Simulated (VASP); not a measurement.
# NaWO3 (P4/mmm) in VASP: further runs, part 2 of 2

VASP 6.6.1.

**4. Single point, PBEsol (strain +0.000 along x and y, +0.015 along z)**

File INCAR:

```
PREC = Accurate
ENCUT = 520
EDIFF = 1E-6
ISMEAR = 0
SIGMA = 0.15
LREAL = False
LASPH = True
NELM = 100
ALGO = Normal
ISIF = 2
LWAVE = False
LCHARG = False
GGA = PS
NBANDS = 28
```

File KPOINTS:

```
regular mesh
0
Gamma
  12 12 12
```

File POSCAR:

```
NaWO3
1.0
    3.8500000000      0.0000000000      0.0000000000
    0.0000000000      3.8500000000      0.0000000000
    0.0000000000      0.0000000000      3.9077500000
Na W O
1 1 3
Direct
    0.0000000000      0.0000000000      0.0000000000
    0.5000000000      0.5000000000      0.5000000000
    0.5000000000      0.5000000000      0.0000000000
    0.0000000000      0.5000000000      0.5000000000
    0.5000000000      0.0000000000      0.5000000000
```

Potentials or basis: VASP PAW PBE potentials, release 64 (Na_pv, W_sv, O).

Run with:

```console
cat potpaw_PBE.64/Na_pv/POTCAR potpaw_PBE.64/W_sv/POTCAR potpaw_PBE.64/O/POTCAR > POTCAR
mpirun -np 1 vasp_std > vasp.out
```

OUTCAR:

```text
PREC = Accurate
   ENCUT = 520
   EDIFF = 1E-6
   ISMEAR = 0
   LREAL = False
   LASPH = True
   NELM = 100
   ISIF = 2
   GGA = PS

 ion  position               nearest neighbor table
   1  0.000  0.000  0.000-
   2  0.500  0.500  0.500-   4 1.93   5 1.93   5 1.93   4 1.93   3 1.95   3 1.95
   3  0.500  0.500  0.000-   2 1.95   2 1.95
   4  0.000  0.500  0.500-   2 1.93   2 1.93
   5  0.500  0.000  0.500-   2 1.93   2 1.93

  LATTYP: Found a simple tetragonal cell.
 ALAT       =     3.8500000000
 C/A-ratio  =     1.0150000000

  Lattice vectors:

 A1 = (   3.8500000000,   0.0000000000,   0.0000000000)
 A2 = (   0.0000000000,   3.8500000000,   0.0000000000)
 A3 = (   0.0000000000,   0.0000000000,   3.9077500000)

Analysis of symmetry for initial positions (statically):
=====================================================================
 Subroutine PRICEL returns:
 Original cell was already a primitive cell.

 Routine SETGRP: Setting up the symmetry group for a
 simple tetragonal supercell.

 Subroutine GETGRP returns: Found 16 space group operations
 (whereof 16 operations were pure point group operations)
 out of a pool of 16 trial point group operations.

The static configuration has the point symmetry D_4h.

Analysis of symmetry for dynamics (positions and initial velocities):
=====================================================================
 Subroutine PRICEL returns:
 Original cell was already a primitive cell.

 Routine SETGRP: Setting up the symmetry group for a
 simple tetragonal supercell.

 Subroutine GETGRP returns: Found 16 space group operations
 (whereof 16 operations were pure point group operations)
 out of a pool of 16 trial point group operations.

The dynamic configuration has the point symmetry D_4h.

 Subroutine INISYM returns: Found 16 space group operations
 (whereof 16 operations are pure point group operations),
 and found     1 'primitive' translations

----------------------------------------------------------------------------------------

                                     Primitive cell

  volume of cell :      57.9226

  direct lattice vectors                    reciprocal lattice vectors
     3.850000000  0.000000000  0.000000000     0.259740260  0.000000000  0.000000000
     0.000000000  3.850000000  0.000000000     0.000000000  0.259740260  0.000000000
     0.000000000  0.000000000  3.907750000     0.000000000  0.000000000  0.255901734

  length of vectors
     3.850000000  3.850000000  3.907750000     0.259740260  0.259740260  0.255901734

  position of ions in fractional coordinates (direct lattice)
     0.000000000  0.000000000  0.000000000
     0.500000000  0.500000000  0.500000000
     0.500000000  0.500000000  0.000000000
     0.000000000  0.500000000  0.500000000
     0.500000000  0.000000000  0.500000000

  ion indices of the primitive-cell ions
   primitive index   ion index
                 1           1
                 2           2
                 3           3
                 4           4
                 5           5

----------------------------------------------------------------------------------------

[... 25 lines left out ...]
            Coordinates               Weight
  0.000000  0.000000  0.000000      1.000000
  0.083333  0.000000  0.000000      4.000000
  0.166667  0.000000  0.000000      4.000000
  0.250000  0.000000  0.000000      4.000000
  0.333333  0.000000  0.000000      4.000000
  0.416667  0.000000  0.000000      4.000000
[... 16 lines left out ...]
  0.333333  0.333333  0.000000      4.000000
  0.416667  0.333333  0.000000      8.000000
 [... further k-points ...]
   k-points           NKPTS =    196   k-points in BZ     NKDIM =    196   number of bands    NBANDS=     28
   number of dos      NEDOS =    301   number of ions     NIONS =      5
   total plane-waves  NPLWV =  27000
   dimension x,y,z NGX =    30 NGY =   30 NGZ =   30
   dimension x,y,z NGXF=    60 NGYF=   60 NGZF=   60
   ions per type =               1   1   3
   NGX,Y,Z   is equivalent  to a cutoff of  12.95, 12.95, 12.76 a.u.
   NGXF,Y,Z  is equivalent  to a cutoff of  25.91, 25.91, 25.53 a.u.
 SYSTEM =  unknown system
   PREC   = accura    normal or accurate (medium, high low for compatibility)
   ISTART =      0    job   : 0-new  1-cont  2-samecut
   ICHARG =      2    charge: 1-file 2-atom 10-const
   ISPIN  =      1    spin polarized calculation?
   LNONCOLLINEAR =      F non collinear calculations
   LSORBIT =      F    spin-orbit coupling
   LASPH  =      T    aspherical Exc in radial PAW
   ENCUT  =  520.0 eV  38.22 Ry    6.18 a.u.   7.16  7.16  7.27*2*pi/ulx,y,z
   NELM   =    100;   NELMIN=  2; NELMDL= -5     # of ELM steps
   EDIFF  = 0.1E-05   stopping-criterion for ELM
   LREAL  =      F    real-space projection
   EDIFFG = 0.1E-04   stopping-criterion for IOM
   NSW    =      0    number of steps for IOM
   IBRION =     -1    ionic relax: 0-MD 1-quasi-New 2-CG
   NFREE  =      0    steps in history (QN), initial steepest desc. (CG)
   ISIF   =      2    stress and relaxation
   ISYM   =      2    0-nonsym 1-usesym 2-fastsym
   POTIM  = 0.5000    time-step for ionic-motion
   TEBEG  =    0.0;   TEEND  =   0.0 temperature during run
   PSTRESS=    0.0 pullay stress
   NELECT =      39.0000    total number of electrons
   NUPDOWN=      -1.0000    fix difference up-down
   EMIN   =  10.00;   EMAX   =-10.00  energy-range for DOS
   EFERMI =   0.00;   METHOD = LEGACY
   ISMEAR =     0;   SIGMA  =   0.15  broadening in eV -4-tet -1-fermi 0-gaus
   EFERMI_NEDOS =   21; number of points for ismear=-14 and -15
   IALGO  =     38    algorithm
   IMIX   =      4    mixing-type and parameters
     AMIX     =   0.40;   BMIX     =  1.00
     AMIX_MAG =   1.60;   BMIX_MAG =  1.00
  volume/ion in A,a.u.               =      11.58        78.18
  Fermi-wavevector in a.u.,A,eV,Ry     =   1.434874  2.711518 28.012519  2.058862
  Thomas-Fermi vector in A             =   2.554234
   LORBIT       =      0    0 simple, 1 ext, 2 COOP (PROOUT), +10 PAW based schemes
   GGA     = PS    functional components
   LHFCALC =     F    Hartree Fock is set to
   AEXX    =    0.0000 exact exchange contribution
   IVDW    =     0    specifies the selected vdW correction
   LEPSILON=     F    determine dielectric tensor
   LRPA    =     F    only Hartree local field effects (RPA)
 non-spin polarized calculation
 Gauss-broadening in eV      SIGMA  =   0.15
  energy-cutoff  :      520.00
  volume of cell :       57.92
 maximum number of plane-waves:      1582
 NGX is ok and might be reduce to    30
   NGX = 15   NGY = 15   NGZ = 15

 number of electron      39.0000034 magnetization

 Free energy of the ion-electron system (eV)
  ---------------------------------------------------
  ext. energy  EPLUGINS =         0.00000000
  ---------------------------------------------------
  free energy    TOTEN  =       -41.62693825 eV

  energy without entropy =      -41.61819397  energy(sigma->0) =      -41.62256611

 E-fermi :   6.0881     XC(G=0): -11.0380

 val. band max:        6.0693202209   @ k =   0.1667   0.1667   0.3333
 cond. band min:       6.0895706763   @ k =   0.1667   0.1667   0.4167
 fundamental gap:      0.0202504553
 Fermi energy:         6.0881457473

 k-point     1 :       0.0000    0.0000    0.0000
  band No.  band energies     occupation
      1     -70.0984      2.00000
      2     -34.3958      2.00000
      3     -34.3958      2.00000
      4     -34.3603      2.00000
      5     -18.3860      2.00000
      6     -18.3803      2.00000
[... 733 lines left out ...]
     27      15.0921      0.00000
     28      15.7541      0.00000

 [... further k-points ...]

------------------------ aborting loop because EDIFF is reached ----------------------------------------

  FORCE on cell =-STRESS in cart. coord.  units (eV):
  Direction    XX          YY          ZZ          XY          YZ          ZX
  --------------------------------------------------------------------------------------
  -------------------------------------------------------------------------------------
  Total        1.7156858      1.7156858     -0.6251697      0.0000000      0.0000000      0.0000000
  in kB       47.4569810     47.4569810    -17.2925999      0.0000000      0.0000000      0.0000000
  external PRESSURE =      25.8737874 kB  Pullay stress =       0.0000000 kB

 VOLUME and BASIS-vectors are now :
 -----------------------------------------------------------------------------
  energy-cutoff  :      520.00
  volume of cell :       57.92
      direct lattice vectors                 reciprocal lattice vectors
     3.850000000  0.000000000  0.000000000     0.259740260  0.000000000  0.000000000
     0.000000000  3.850000000  0.000000000     0.000000000  0.259740260  0.000000000
     0.000000000  0.000000000  3.907750000     0.000000000  0.000000000  0.255901734

 POSITION                                       TOTAL-FORCE (eV/Angst)
 -----------------------------------------------------------------------------------
      0.00000      0.00000      0.00000         0.000000      0.000000      0.000000
      1.92500      1.92500      1.95388         0.000000      0.000000      0.000000
      1.92500      1.92500      0.00000         0.000000      0.000000      0.000000
      0.00000      1.92500      1.95388         0.000000      0.000000      0.000000
      1.92500      0.00000      1.95388         0.000000      0.000000      0.000000
 -----------------------------------------------------------------------------------
    total drift:                                0.000000      0.000000     -0.000000

  FREE ENERGIE OF THE ION-ELECTRON SYSTEM (eV)
  ---------------------------------------------------
  free  energy   TOTEN  =       -41.6269382521 eV

  energy  without entropy=      -41.6181939730  energy(sigma->0) =      -41.62256611
```

OSZICAR:

```text
N       E                     dE             d eps       ncg     rms          rms(c)
DAV:   1     0.429735313721E+03    0.42974E+03   -0.21750E+04 11704   0.161E+03
DAV:   2    -0.126741828638E+02   -0.44241E+03   -0.42518E+03 12028   0.474E+02
DAV:   3    -0.476122715639E+02   -0.34938E+02   -0.34459E+02 12924   0.133E+02
DAV:   4    -0.483265514859E+02   -0.71428E+00   -0.71019E+00 13064   0.201E+01
DAV:   5    -0.483361181796E+02   -0.95667E-02   -0.95645E-02 12872   0.247E+00    0.439E+01
DAV:   6    -0.418990783970E+02    0.64370E+01   -0.23386E+01 12708   0.419E+01    0.127E+01
DAV:   7    -0.417050061233E+02    0.19407E+00   -0.15275E+00 12460   0.890E+00    0.113E+01
DAV:   8    -0.416527306264E+02    0.52275E-01   -0.30983E-01 12624   0.545E+00    0.500E+00
DAV:   9    -0.416312363810E+02    0.21494E-01   -0.24549E-02 12128   0.148E+00    0.164E+00
DAV:  10    -0.416270744314E+02    0.41619E-02   -0.20171E-02 12496   0.110E+00    0.260E-01
DAV:  11    -0.416269758063E+02    0.98625E-04   -0.83582E-04 13000   0.220E-01    0.120E-01
DAV:  12    -0.416269462428E+02    0.29564E-04   -0.95741E-05 12488   0.881E-02    0.999E-02
DAV:  13    -0.416269384150E+02    0.78278E-05   -0.34208E-05 13248   0.525E-02    0.169E-02
DAV:  14    -0.416269382521E+02    0.16285E-06   -0.29081E-06 11632   0.141E-02
   1 F= -.41626938E+02 E0= -.41622566E+02  d E =-.874428E-02
```

stdout:

```text
POSCAR found type information on POSCAR NaW O
 POSCAR found :  3 types and       5 ions
 scaLAPACK will be used
 -----------------------------------------------------------------------------
|                                                                             |
|                                                                             |
|     You enforced a specific xc type in the INCAR file but a different       |
|     I HOPE YOU KNOW WHAT YOU ARE DOING!                                     |
|                                                                             |
 -----------------------------------------------------------------------------

 LDA part: xc-table for (Slater+PW92), standard interpolation
 POSCAR, INCAR and KPOINTS ok, starting setup
 FFT: planning ... GRIDC
 FFT: planning ... GRID_SOFT
 FFT: planning ... GRID
 WAVECAR not read
 entering main loop
```

It took 2.4 min on 1 thread of AMD EPYC 9R45 (Zen 5), shared host; peak memory 0.34 GiB.

What came out:

```yaml
Free_energy: -41.6269 eV
Pressure: 2.6 GPa
Band_gap_on_the_k_mesh: zero (an odd number of electrons rules out a gap without spin polarisation)
```

Caveat: the cell differs from its parent crystal (strain +0.000 along x and y, +0.015 along z); the PAW data sets were made with another functional, which shifts forces and pressure a little; spin-orbit coupling is left out, which moves the levels of the heavy elements; an odd number of electrons without spin polarisation forces a metal; a magnetic or distorted state may lie lower.

**5. Single point, PBEsol (strain +0.015 along x and y, -0.015 along z)**

File INCAR:

```
PREC = Accurate ; ENCUT = 520
EDIFF = 1E-6 ; ISMEAR = 0
SIGMA = 0.15 ; LREAL = False
LASPH = True ; NELM = 80
ALGO = Normal ; ISIF = 2
LWAVE = False ; LCHARG = False
GGA = PS ; NBANDS = 28
```

File KPOINTS:

```
Automatic mesh
0
Gamma
  12 12 12
```

POSCAR: that of step 4 with these lines changed.

```diff
@@ -2,5 +2,5 @@
 1.0
-    3.8500000000      0.0000000000      0.0000000000
-    0.0000000000      3.8500000000      0.0000000000
-    0.0000000000      0.0000000000      3.9077500000
+    3.9077500000      0.0000000000      0.0000000000
+    0.0000000000      3.9077500000      0.0000000000
+    0.0000000000      0.0000000000      3.7922500000
 Na W O
```

Potentials or basis: VASP PAW PBE potentials, release 64 (Na_pv, W_sv, O).

Run with:

```console
cat potpaw_PBE.64/Na_pv/POTCAR potpaw_PBE.64/W_sv/POTCAR potpaw_PBE.64/O/POTCAR > POTCAR
mpirun -np 1 vasp_std > vasp.out
```

OUTCAR:

```text
PREC = Accurate
   ENCUT = 520
   EDIFF = 1E-6
   ISMEAR = 0
   LREAL = False
   LASPH = True
   NELM = 80
   ISIF = 2
   GGA = PS

 ion  position               nearest neighbor table
   1  0.000  0.000  0.000-
   2  0.500  0.500  0.500-   3 1.90   3 1.90   5 1.95   4 1.95   5 1.95   4 1.95
   3  0.500  0.500  0.000-   2 1.90   2 1.90
   4  0.000  0.500  0.500-   2 1.95   2 1.95
   5  0.500  0.000  0.500-   2 1.95   2 1.95

  LATTYP: Found a simple tetragonal cell.
 ALAT       =     3.9077500000
 C/A-ratio  =     0.9704433498

  Lattice vectors:

 A1 = (   3.9077500000,   0.0000000000,   0.0000000000)
 A2 = (   0.0000000000,   3.9077500000,   0.0000000000)
 A3 = (   0.0000000000,   0.0000000000,   3.7922500000)

Analysis of symmetry for initial positions (statically):
=====================================================================
 Subroutine PRICEL returns:
 Original cell was already a primitive cell.

 Routine SETGRP: Setting up the symmetry group for a
 simple tetragonal supercell.

 Subroutine GETGRP returns: Found 16 space group operations
[... 172 lines left out ...]
 E-fermi :   6.0835     XC(G=0): -11.0391

 val. band max:        6.0751127666   @ k =   0.3333   0.1667   0.1667
 cond. band min:       6.0954573389   @ k =   0.4167   0.1667   0.1667
 fundamental gap:      0.0203445723
 Fermi energy:         6.0834532648

 k-point     1 :       0.0000    0.0000    0.0000
  band No.  band energies     occupation
      1     -70.0941      2.00000
      2     -34.4331      2.00000
      3     -34.3576      2.00000
      4     -34.3576      2.00000
      5     -18.3801      2.00000
      6     -18.3801      2.00000
[... 733 lines left out ...]
     27      14.5400      0.00000
     28      16.2167      0.00000

 [... further k-points ...]

------------------------ aborting loop because EDIFF is reached ----------------------------------------

  FORCE on cell =-STRESS in cart. coord.  units (eV):
  Direction    XX          YY          ZZ          XY          YZ          ZX
  --------------------------------------------------------------------------------------
  -------------------------------------------------------------------------------------
  Total       -0.6417854     -0.6417854      4.4856175      0.0000000      0.0000000      0.0000000
  in kB      -17.7561946    -17.7561946    124.1030096      0.0000000      0.0000000      0.0000000
  external PRESSURE =      29.5302068 kB  Pullay stress =       0.0000000 kB

 VOLUME and BASIS-vectors are now :
 -----------------------------------------------------------------------------
  energy-cutoff  :      520.00
  volume of cell :       57.91
      direct lattice vectors                 reciprocal lattice vectors
     3.907750000  0.000000000  0.000000000     0.255901734  0.000000000  0.000000000
     0.000000000  3.907750000  0.000000000     0.000000000  0.255901734  0.000000000
     0.000000000  0.000000000  3.792250000     0.000000000  0.000000000  0.263695695

 POSITION                                       TOTAL-FORCE (eV/Angst)
 -----------------------------------------------------------------------------------
      0.00000      0.00000      0.00000         0.000000      0.000000      0.000000
      1.95388      1.95388      1.89613         0.000000      0.000000      0.000000
      1.95388      1.95388      0.00000         0.000000      0.000000      0.000000
      0.00000      1.95388      1.89613         0.000000      0.000000      0.000000
      1.95388      0.00000      1.89613         0.000000      0.000000      0.000000
 -----------------------------------------------------------------------------------
    total drift:                                0.000000      0.000000     -0.000000

  FREE ENERGIE OF THE ION-ELECTRON SYSTEM (eV)
  ---------------------------------------------------
  free  energy   TOTEN  =       -41.5880911326 eV

  energy  without entropy=      -41.5784612859  energy(sigma->0) =      -41.58327621
```

stdout:

```text
POSCAR found type information on POSCAR NaW O
 POSCAR found :  3 types and       5 ions
 scaLAPACK will be used
 -----------------------------------------------------------------------------
|                                                                             |
|                                                                             |
|     You enforced a specific xc type in the INCAR file but a different       |
|     I HOPE YOU KNOW WHAT YOU ARE DOING!                                     |
|                                                                             |
 -----------------------------------------------------------------------------

 LDA part: xc-table for (Slater+PW92), standard interpolation
 POSCAR, INCAR and KPOINTS ok, starting setup
 FFT: planning ... GRIDC
 FFT: planning ... GRID_SOFT
 FFT: planning ... GRID
 WAVECAR not read
 entering main loop
```

Wall time 2.3 min (1 thread of AMD EPYC 9R45 (Zen 5), shared host); peak memory 0.34 GiB.

What came out:

- Free energy: -41.5881 eV
- Pressure: 3.0 GPa
- Band gap on the k mesh: zero (an odd number of electrons rules out a gap without spin polarisation)

Stress tensor (GPa, compression positive):
```
-1.78  0.00  0.00
 0.00 -1.78  0.00
 0.00  0.00 12.41
```

Levels at points of the mesh, in eV from the Fermi level:
```csv
k point,band 16,band 17,band 18,band 19,band 20,band 21,band 22,band 23
"(0.00, 0.00, 0.00)",-4.03,-3.82,-3.82,-3.82,-1.59,-1.58,-1.58,2.13
"(0.50, 0.00, 0.00)",-5.43,-4.57,-3.99,-3.88,-1.50,1.48,1.49,3.34
"(0.50, 0.50, 0.00)",-5.17,-5.17,-4.89,-2.96,1.51,1.51,2.79,5.04
"(0.00, 0.00, 0.50)",-5.48,-4.49,-3.88,-3.88,-1.48,1.91,1.91,3.06
"(0.50, 0.00, 0.50)",-4.93,-4.90,-4.88,-2.99,1.53,1.94,3.09,4.25
"(0.50, 0.50, 0.50)",-7.94,-2.97,-2.97,-2.93,2.84,3.13,3.13,4.77
```

Caveat: the cell differs from its parent crystal (strain +0.015 along x and y, -0.015 along z); the PAW data sets were made with another functional, which shifts forces and pressure a little; spin-orbit coupling is left out, which moves the levels of the heavy elements; an odd number of electrons without spin polarisation forces a metal; a magnetic or distorted state may lie lower.

**6. Summary**

```csv
cell,gap on the mesh (eV),pressure (GPa)
"a = 3.792, b = 3.792, c = 3.966 Å, 5 atoms",none,7.2
"a = 3.908, b = 3.908, c = 3.735 Å, 5 atoms",none,7.3
"a = 3.850, b = 3.850, c = 3.908 Å, 5 atoms",none,2.6
"a = 3.908, b = 3.908, c = 3.792 Å, 5 atoms",none,3.0
```

Alike in all rows: task single point; level PBEsol; potentials or basis VASP PAW PBE potentials, release 64 (Na_pv, W_sv, O); no spin polarisation; k mesh 12 × 12 × 12; cutoff (eV) 520; smearing gaussian 0.15 eV.

Caveats: the PAW data sets were made with another functional, which shifts forces and pressure a little; spin-orbit coupling is left out, which moves the levels of the heavy elements; an odd number of electrons without spin polarisation forces a metal; a magnetic or distorted state may lie lower; the cell stands under pressure (at least some runs).

Absolute energies hang on the potentials; compare differences alone.
